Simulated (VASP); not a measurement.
## CdS (Greenockite): exact exchange and RPA correlation

How do cheaper functionals compare with the RPA for CdS (Greenockite), and at what cost? The scan starts from a database cell, scaled to the smallest volume of the series. The cell is of the wurtzite type, one of the forms listed for this formula. Left out of this account: 1 further run (self-consistent run: the chain at volume ratio 1.02 didn't finish). The start is a cell from a database of measured crystal structures.

Method: LDA; plane waves and PAW (Cd_GW, S_GW), in the first sound run; inputs show where later runs differ, in VASP 6.6.1.

The database entry behind the starting cell differs from later determinations by our own check (about 0.35 % long), so it need not match the best structure at ambient conditions.

## 1. The structure

The structure is hexagonal, space group P6_3mc (No. 186). The conventional cell has a = 4.036 Å, b = 4.036 Å, c = 6.552 Å, α = 90.00°, β = 90.00°, γ = 120.00°. Cd has 4 S at 2.46 to 2.47 Å nearest. S has 4 Cd at 2.46 to 2.47 Å nearest. Farther neighbours and most contacts between anions are not listed.

## 2. Orbitals, volume ratio 0.92

RPA gives no stress here, so the energy is scanned over volumes, at one cutoff and mesh. Volumes are given as ratios to a reference cell, and this first cell is that cell scaled to 0.92. Each point starts from LDA orbitals, tightly converged.

Contents of INCAR:

```
SYSTEM = CdS
PREC = Accurate
ENCUT = 350
EDIFF = 1E-08
NELM = 100
ISMEAR = 0
SIGMA = 0.05
LREAL = .FALSE.
ALGO = Normal
GGA = CA
NBANDS = 24
LORBIT = 11
LWAVE = .TRUE.
LCHARG = .FALSE.
KPAR = 4
```

Contents of POSCAR:

```
CdS
1.0
    4.0362436288      0.0000000000      0.0000000000
   -2.0181218144      3.4954895184      0.0000000000
    0.0000000000      0.0000000000      6.5523309222
Cd S
2 2
Direct
    0.6666666667      0.3333333333      0.5000000000
    0.3333333333      0.6666666667      0.0000000000
    0.6666666667      0.3333333333      0.8750000000
    0.3333333333      0.6666666667      0.3750000000
```

Contents of KPOINTS:

```
Automatic mesh
0
Gamma
4 4 2
0 0 0
```

PAW data sets: Cd_GW and S_GW (LDA family, release 64).

The run is started by

```
$ mpirun -np 4 vasp_std
```

Output:

```text
[banner, memory and clock lines left out]
running    4 mpi-ranks, on    1 nodes
 distrk:  each k-point on    1 cores,    4 groups
 distr:  one band on    1 cores,    1 groups

 POSCAR found type information on POSCAR CdS
 POSCAR found :  2 types and       4 ions
 LDA part: xc-table for (Slater(with rela. corr.)+CA(PZ))
 , standard interpolation
 POSCAR, INCAR and KPOINTS ok, starting setup
 FFT: planning ... GRIDC
 FFT: planning ... GRID_SOFT
 FFT: planning ... GRID
 WAVECAR not read
 entering main loop
       N       E                     dE             d eps       ncg     rms          rms(c)
DAV:   1     0.198784139316E+03    0.19878E+03   -0.14389E+04   400   0.104E+03
DAV:   2    -0.487795190072E+01   -0.20366E+03   -0.19899E+03   568   0.349E+02
DAV:   3    -0.154258315724E+02   -0.10548E+02   -0.10501E+02   584   0.762E+01
DAV:   4    -0.159079757669E+02   -0.48214E+00   -0.48197E+00   656   0.157E+01
DAV:   5    -0.159244668922E+02   -0.16491E-01   -0.16490E-01   624   0.268E+00    0.119E+01
DAV:   6    -0.149067549596E+02    0.10177E+01   -0.19214E+00   536   0.159E+01    0.907E+00
DAV:   7    -0.148624666483E+02    0.44288E-01   -0.99364E-01   528   0.585E+00    0.271E+00
DAV:   8    -0.148437323445E+02    0.18734E-01   -0.15967E-01   544   0.380E+00    0.382E-01
DAV:   9    -0.148413094175E+02    0.24229E-02   -0.21963E-02   560   0.193E+00    0.813E-02
DAV:  10    -0.148411425009E+02    0.16692E-03   -0.17860E-03   592   0.491E-01    0.351E-02
DAV:  11    -0.148411678300E+02   -0.25329E-04   -0.25883E-04   624   0.125E-01    0.115E-02
DAV:  12    -0.148411717445E+02   -0.39145E-05   -0.83196E-05   616   0.890E-02    0.139E-02
DAV:  13    -0.148411658173E+02    0.59272E-05   -0.31444E-05   528   0.640E-02    0.138E-03
DAV:  14    -0.148411660817E+02   -0.26445E-06   -0.28391E-06   552   0.122E-02    0.795E-04
DAV:  15    -0.148411660680E+02    0.13728E-07   -0.21119E-07   680   0.365E-03    0.411E-04
DAV:  16    -0.148411660684E+02   -0.39063E-09   -0.10105E-08   384   0.849E-04
   1 F= -.14841166E+02 E0= -.14841166E+02  d E =-.183077E-13
 writing wavefunctions
```

Wall time 3.4 s (4 MPI ranks of Intel Xeon 6975P-C (Granite Rapids), shared host); peak memory 0.6 GiB.

Lines that name or quote the potential files are left out of all logs, and their timing lines are given in words.

Parts of OUTCAR (step 2):

```text
ion  position               nearest neighbor table
   1  0.667  0.333  0.500-   3 2.46   4 2.47   4 2.47   4 2.47
   2  0.333  0.667  0.000-   4 2.46   3 2.47   3 2.47   3 2.47
   3  0.667  0.333  0.875-   1 2.46   2 2.47   2 2.47   2 2.47
   4  0.333  0.667  0.375-   2 2.46   1 2.47   1 2.47   1 2.47

  LATTYP: Found a hexagonal cell.
 ALAT       =     4.0362436288
 C/A-ratio  =     1.6233734940

 Subroutine GETGRP returns: Found 12 space group operations
 (whereof  6 operations were pure point group operations)

The static configuration has the point symmetry C_3v.
 The point group associated with its full space group is C_6v.

 Found      8 irreducible k-points:

   k-points           NKPTS =      8   k-points in BZ     NKDIM =      8   number of bands    NBANDS=     24

   dimension x,y,z NGX =    28 NGY =   28 NGZ =   40
   dimension x,y,z NGXF=    56 NGYF=   56 NGZF=   80

   ENCUT  =  350.0 eV  25.72 Ry    5.07 a.u.   6.16  6.16 10.00*2*pi/ulx,y,z

   NELECT =      36.0000    total number of electrons

 k-points in reciprocal lattice and weights: Automatic mesh
   0.00000000  0.00000000  0.00000000       0.031
   0.25000000  0.00000000  0.00000000       0.188
   0.50000000  0.00000000  0.00000000       0.094
   0.25000000  0.25000000  0.00000000       0.188
   0.00000000  0.00000000  0.50000000       0.031
   0.25000000  0.00000000  0.50000000       0.188
   0.50000000  0.00000000  0.50000000       0.094
   0.25000000  0.25000000  0.50000000       0.188

 average (electrostatic) potential at core
       1 -68.2863       2 -68.2863       3 -90.7951       4 -90.7951

 E-fermi :   3.4336

 k-point     1 :       0.0000    0.0000    0.0000
  band No.  band energies     occupation
    ...
     14       2.2799      2.00000
     15       2.2799      2.00000
     16       3.1216      2.00000
     17       3.1821      2.00000
     18       3.1821      2.00000
     19       4.2946      0.00000
     20       5.8235      0.00000
     21       9.4146      0.00000
     22       9.4146      0.00000
     23       9.7440      0.00000
    ...

 k-point     2 :       0.2500    0.0000    0.0000
  band No.  band energies     occupation
    ...
     14       0.3747      2.00000
     15       1.0611      2.00000
     16       1.5789      2.00000
     17       2.5785      2.00000
     18       2.7446      2.00000
     19       6.1457      0.00000
     20       7.0586      0.00000
     21       8.4724      0.00000
     22       9.4045      0.00000
     23      10.0215      0.00000
    ...

 k-point     3 :       0.5000    0.0000    0.0000
  band No.  band energies     occupation
    ...
     14      -0.7374      2.00000
     15       0.1036      2.00000
     16       0.9826      2.00000
     17       1.6299      2.00000
     18       2.3119      2.00000
     19       6.8186      0.00000
     20       6.8414      0.00000
     21       8.0347      0.00000
     22       9.6386      0.00000
     23       9.9832      0.00000
    ...

  Total        1.0740782      1.0740782      1.4014742      0.0000000     -0.0000000      0.0000000
  in kB       18.6150970     18.6150970     24.2892720      0.0000000     -0.0000000      0.0000000
  external PRESSURE =      20.5064887 kB  Pullay stress =       0.0000000 kB

  energy-cutoff  :      350.00
  volume of cell :       92.44
      direct lattice vectors                 reciprocal lattice vectors
     4.036243629  0.000000000  0.000000000     0.247755114  0.143041482  0.000000000
    -2.018121814  3.495489518  0.000000000     0.000000000  0.286082963  0.000000000
     0.000000000  0.000000000  6.552330922     0.000000000  0.000000000  0.152617444

 POSITION                                       TOTAL-FORCE (eV/Angst)
 -----------------------------------------------------------------------------------
      2.01812      1.16516      3.27617        -0.000000     -0.000000     -0.063728
     -0.00000      2.33033      0.00000        -0.000000      0.000000     -0.063728
      2.01812      1.16516      5.73329        -0.000000      0.000000      0.063728
     -0.00000      2.33033      2.45712         0.000000      0.000000      0.063728
 -----------------------------------------------------------------------------------
    total drift:                               -0.000000     -0.000000     -0.000240

  FREE ENERGIE OF THE ION-ELECTRON SYSTEM (eV)
  ---------------------------------------------------
  free  energy   TOTEN  =       -14.8411660684 eV

  energy  without entropy=      -14.8411660684  energy(sigma->0) =      -14.84116607

 total charge
# of ion       s       p       d       f       tot
--------------------------------------------------
    1        0.523   0.496   9.719   0.030  10.769
    2        0.523   0.496   9.719   0.030  10.769
    3        1.303   2.379   0.031   0.000   3.713
    4        1.303   2.379   0.031   0.000   3.713
--------------------------------------------------
tot          3.652   5.751  19.500   0.060  28.962

[... 3 further parts left out ...]
```

The gap is read on the k-mesh alone, so it is an upper bound where the band edges lie off the mesh.

A gap read on the k-mesh alone can miss the band edges.

Numbers from this step:

- free energy (TOTEN): -14.84 eV
- Fermi energy: 3.434 eV
- pressure: 2.051 GPa
- gap on the k-mesh: 1.112 eV
- least direct gap on the k-mesh: 1.112 eV

## 3. Exact exchange, volume ratio 0.92

This step: Hartree-Fock energy on LDA orbitals; plane waves and PAW (Cd_GW, S_GW) (VASP 6.6.1).

The Hartree-Fock energy is evaluated once on these orbitals (ALGO = Eigenval, NELM = 1), without letting them relax. It uses the mesh of the correlation step, and the total energy is their sum.

Contents of INCAR:

```
SYSTEM = CdS
PREC = Accurate
ENCUT = 350
ISMEAR = 0
SIGMA = 0.05
LREAL = .FALSE.
GGA = CA
NBANDS = 24
ALGO = Eigenval
NELM = 1
LHFCALC = .TRUE.
AEXX = 1
ALDAC = 0
AGGAC = 0
PRECFOCK = Normal
LWAVE = .FALSE.
LCHARG = .FALSE.
```

POSCAR is that of step 2.

KPOINTS is that of step 2.

The run starts from files that an earlier step left in the folder.

The run is started by

```
$ mpirun -np 4 vasp_std
```

Output:

```text
[banner, memory and clock lines left out]
running    4 mpi-ranks, on    1 nodes
 distrk:  each k-point on    4 cores,    1 groups
 distr:  one band on    1 cores,    4 groups

 POSCAR found type information on POSCAR CdS
 POSCAR found :  2 types and       4 ions
 LDA part: xc-table for (Slater(with rela. corr.)+CA(PZ))
 , standard interpolation
 found WAVECAR, reading the header
 POSCAR, INCAR and KPOINTS ok, starting setup
 FFT: planning ... GRIDC
 FFT: planning ... GRID_SOFT
 FFT: planning ... GRID
 reading WAVECAR
 the WAVECAR file was read successfully
 initial charge from wavefunction
 entering main loop
       N       E                     dE             d eps       ncg     rms          rms(c)
EIG:   1    -0.230921299049E+02   -0.23092E+02    0.00000E+00     0   0.000E+00
   1 F= -.23092130E+02 E0= -.23092130E+02  d E =-.183077E-13
```

It took 22 s on 4 MPI ranks; peak memory 0.47 GiB; 84 s of CPU time.

From OUTCAR (step 3):

```text
 Found      8 irreducible k-points:

   k-points           NKPTS =      8   k-points in BZ     NKDIM =     32   number of bands    NBANDS=     24

   NELECT =      36.0000    total number of electrons

  exchange ACFDT corr.  =        -0.00000000  see jH, gK, PRB 81, 115126

 E-fermi :   3.4336

 k-point     1 :       0.0000    0.0000    0.0000
  band No.  band energies     occupation
    ...
     14      -0.7259      2.00000
     15      -0.7259      2.00000
     16       0.3967      2.00000
     17       0.4379      2.00000
     18       0.4379      2.00000
     19       8.7309      0.00000
     20      10.6360      0.00000
     21      14.6836      0.00000
     22      14.6836      0.00000
     23      15.1337      0.00000
    ...

 k-point     2 :       0.2500    0.0000    0.0000
  band No.  band energies     occupation
    ...
     14      -3.0660      2.00000
     15      -2.0421      2.00000
     16      -1.5989      2.00000
     17      -0.2654      2.00000
     18      -0.1179      2.00000
     19      10.7613      0.00000
     20      12.0276      0.00000
     21      13.5847      0.00000
     22      14.6035      0.00000
     23      15.4674      0.00000
    ...

 POSITION                                       TOTAL-FORCE (eV/Angst)
 -----------------------------------------------------------------------------------
      2.01812      1.16516      3.27617         0.000000      0.000000     -0.079946
     -0.00000      2.33033      0.00000        -0.000000     -0.000000     -0.079946
      2.01812      1.16516      5.73329         0.000000     -0.000000      0.079946
     -0.00000      2.33033      2.45712         0.000000      0.000000      0.079946
 -----------------------------------------------------------------------------------
    total drift:                               -0.000002      0.000000     -0.025121

  FREE ENERGIE OF THE ION-ELECTRON SYSTEM (eV)
  ---------------------------------------------------
  free  energy   TOTEN  =       -23.0921299049 eV

  energy  without entropy=      -23.0921299049  energy(sigma->0) =      -23.09212990

[... 8 parts as in an earlier step ...]

[... 5 further parts left out ...]
```

The k-mesh is coarse for unscreened exact exchange, which converges slowly with it.

This step gave:

| Property | Result |
| --- | --- |
| free energy (TOTEN) | -23.09 eV |

The Hartree-Fock energy on these orbitals is -5.7730 eV an atom.

## 4. Empty bands, volume ratio 0.92

This step: LDA; plane waves and PAW (Cd_GW, S_GW) (VASP 6.6.1).

ALGO = Exact makes the empty bands from the converged ground state in one step. LOPTICS writes the k-derivatives of the orbitals (WAVEDER), which give the long-wavelength limit of the screening.

Contents of INCAR:

```
SYSTEM = CdS
PREC = Accurate
ENCUT = 350
ISMEAR = 0
SIGMA = 0.05
LREAL = .FALSE.
GGA = CA
NBANDS = 1200
ALGO = Exact
NELM = 1
LWAVE = .TRUE.
LCHARG = .FALSE.
LOPTICS = .TRUE.
NEDOS = 1000
CSHIFT = 0.1
```

POSCAR is that of step 3.

KPOINTS is that of step 3.

The run is started by

```
$ mpirun -np 4 vasp_std
```

Output:

```text
[banner, memory and clock lines left out]
running    4 mpi-ranks, on    1 nodes
 distrk:  each k-point on    4 cores,    1 groups
 distr:  one band on    1 cores,    4 groups

 POSCAR found type information on POSCAR CdS
 POSCAR found :  2 types and       4 ions
 LDA part: xc-table for (Slater(with rela. corr.)+CA(PZ))
 , standard interpolation
 found WAVECAR, reading the header
  number of bands has changed, file:    24 present:  1200
  trying to continue reading WAVECAR, but it might fail
 POSCAR, INCAR and KPOINTS ok, starting setup
 FFT: planning ... GRIDC
 FFT: planning ... GRID_SOFT
 FFT: planning ... GRID
 reading WAVECAR
 random initialization beyond band           24
 the WAVECAR file was read successfully
 initial charge from wavefunction
 entering main loop
       N       E                     dE             d eps       ncg     rms          rms(c)
DIA:   1    -0.148411660692E+02   -0.14841E+02    0.00000E+00     0   0.000E+00
   1 F= -.14841166E+02 E0= -.14841166E+02  d E =-.638595E-38
 writing wavefunctions
 optical routines
 imaginary and real dielectric function
 recalculating local potential from charge density
 direction            1
 direction            2
 direction            3
```

It took 13 s on 4 MPI ranks; peak memory 1 GiB.

Parts of OUTCAR (step 4):

```text
 Found      8 irreducible k-points:

   k-points           NKPTS =      8   k-points in BZ     NKDIM =      8   number of bands    NBANDS=   1200

   NELECT =      36.0000    total number of electrons

 E-fermi :   3.6338

 k-point     1 :       0.0000    0.0000    0.0000
  band No.  band energies     occupation
    ...
     14       2.2800      2.00000
     15       2.2800      2.00000
     16       3.1217      2.00000
     17       3.1821      2.00000
     18       3.1821      2.00000
     19       4.2946      0.00000
     20       5.8235      0.00000
     21       9.4146      0.00000
     22       9.4146      0.00000
     23       9.7439      0.00000
    ...

 k-point     2 :       0.2500    0.0000    0.0000
  band No.  band energies     occupation
    ...
     14       0.3747      2.00000
     15       1.0611      2.00000
     16       1.5789      2.00000
     17       2.5786      2.00000
     18       2.7446      2.00000
     19       6.1457      0.00000
     20       7.0586      0.00000
     21       8.4724      0.00000
     22       9.4045      0.00000
     23      10.0215      0.00000
    ...

  Total        1.0757134      1.0757134      1.4031650      0.0000000      0.0000000     -0.0000000
  in kB       18.6434370     18.6434370     24.3185755      0.0000000      0.0000000     -0.0000000
  external PRESSURE =      20.5351499 kB  Pullay stress =       0.0000000 kB

 POSITION                                       TOTAL-FORCE (eV/Angst)
 -----------------------------------------------------------------------------------
      2.01812      1.16516      3.27617         0.000000      0.000000     -0.063726
     -0.00000      2.33033      0.00000         0.000000      0.000000     -0.063726
      2.01812      1.16516      5.73329         0.000000      0.000000      0.063726
     -0.00000      2.33033      2.45712        -0.000000      0.000000      0.063726
 -----------------------------------------------------------------------------------
    total drift:                               -0.000000     -0.000000     -0.000208

  FREE ENERGIE OF THE ION-ELECTRON SYSTEM (eV)
  ---------------------------------------------------
  free  energy   TOTEN  =       -14.8411660692 eV

  energy  without entropy=      -14.8411660692  energy(sigma->0) =      -14.84116607

 plasma frequency squared (from intraband transitions) (eV^2)
  --------------------------------------------------------------------------------------
       0.000       0.000       0.000
       0.000       0.000      -0.000
       0.000       0.000       0.000

[... 9 parts as in an earlier step ...]

[... 4 further parts left out ...]
```

WAVECAR now holds 1200 bands for 36 electrons. Its independent-particle dielectric tensor has xx, yy, zz = 12.0, 12.0, 11.1 on this mesh, which isn't tested for convergence in mesh or bands and lacks local fields.

[end of part 1 of 4]

[Lines on the potential files, build, host, timing and source positions are cut from VASP's logs without a mark.]

[Logs are printed without paths, hosts, clocks, repeated set-up lines and the standing remarks that a program may print on its own settings, such as how far it seeks lower states.]

[Hosts, paths, dates, database ids (printed as entryN), source tags and the programs' standing remarks are cut or masked in the printed files.]

[Pressures printed for these runs are not shown converged in the cutoff: they can be off by several GPa and have the wrong sign.]
